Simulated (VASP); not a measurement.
KNd2Sb3:

```
K Nd Sb
1.0
     2.96530    1.71202    5.26794
    -2.96530    1.71202    5.26794
     0.00000   -3.42403    5.26794
K Nd Sb
1 2 3
Direct
  0.50000 0.50000 0.50000
  0.87858 0.87858 0.87858
  0.12142 0.12142 0.12142
  0.50000 0.00000 0.50000
  0.50000 0.50000 0.00000
  0.00000 0.50000 0.50000
```

The cell was built from a structure type or drawn by symmetry, and may not be a known phase.

```yaml
Program: VASP 6.6.1
Task: relaxation of cell and atoms
Functional: PBE
Potentials_or_basis: VASP PAW PBE potentials, release 64 (K_sv, Nd_3, Sb), 4f in core
Cutoff: 500 eV
k_mesh: 3 × 3 × 3
Occupations: gaussian, width 0.2 eV
Spin: no spin polarisation
```

At the start: pressure 8.6 GPa; volume 26.74 Å³/atom.

How do energy, volume and symmetry change on relaxing?

Over 20 steps the energy falls by 225.4 meV/atom and the volume is 32.21 Å³/atom (+20.4 %); space group R-3m (No. 166, to 0.1 Å) before and after.

Step by step:
```
step  energy change (eV)  largest force (eV/Å)  pressure (GPa)  volume (Å³)
   1              0.0000                0.1164            8.60       160.46
   2             -0.8206                0.0062           -2.27       195.81
   3             -0.8482                0.0029           -1.00       189.18
   4             -1.0050                0.1092           -0.61       186.54
   5             -1.1008                0.3226            0.21       183.22
   6             -1.1053                0.4218            0.57       182.08
   7             -1.1056                0.4045            0.51       182.26
   8             -1.1304                0.4333           -0.10       184.87
   9             -1.1522                0.4809           -1.11       189.90
  10             -1.1651                0.4881           -1.08       189.85
  11             -1.2033                0.4995           -0.95       189.68
  12             -1.2703                0.4581           -0.48       189.26
  13             -1.2593                0.0159            1.53       188.08
  14             -1.2969                0.3353            0.14       188.83
  15             -1.2981                0.2698            0.41       188.67
  16             -1.3219                0.1339            0.36       190.18
  17             -1.3342                0.0438            0.42       192.33
  18             -1.3456                0.0418           -0.28       194.35
  19             -1.3458                0.0558           -0.40       194.70
  20             -1.3525                0.0224           -0.24       193.26
```

Final structure:
```yaml
crystal:
  lattice:
    - [3.45331, 1.99377, 4.67833]
    - [-3.45331, 1.99377, 4.67833]
    - [0.00000, -3.98754, 4.67833]
  atoms:
    - { symbol: K, position: [0.50000, 0.50000, 0.50000] }
    - { symbol: Nd, position: [0.85015, 0.85015, 0.85015] }
    - { symbol: Nd, position: [0.14985, 0.14985, 0.14985] }
    - { symbol: Sb, position: [0.50000, 0.00000, 0.50000] }
    - { symbol: Sb, position: [0.50000, 0.50000, 0.00000] }
    - { symbol: Sb, position: [0.00000, 0.50000, 0.50000] }
```

Caveat: the k points lie up to 0.38 Å⁻¹ apart in the final cell, too coarse for converged energies and pressures of a metal; the electronic state changed during the relaxation; the volume moved by over 15 % at a fixed basis, so the end points are rough.

Time and hardware: the PBE cell relaxation behind this (6 atoms in its input) took 5.7 min of wall time on one MPI rank of Intel Xeon 6975P-C (Granite Rapids). Command: `mpirun -np 1 vasp_std > vasp.out`. The host was shared with other jobs, which can slow a run.
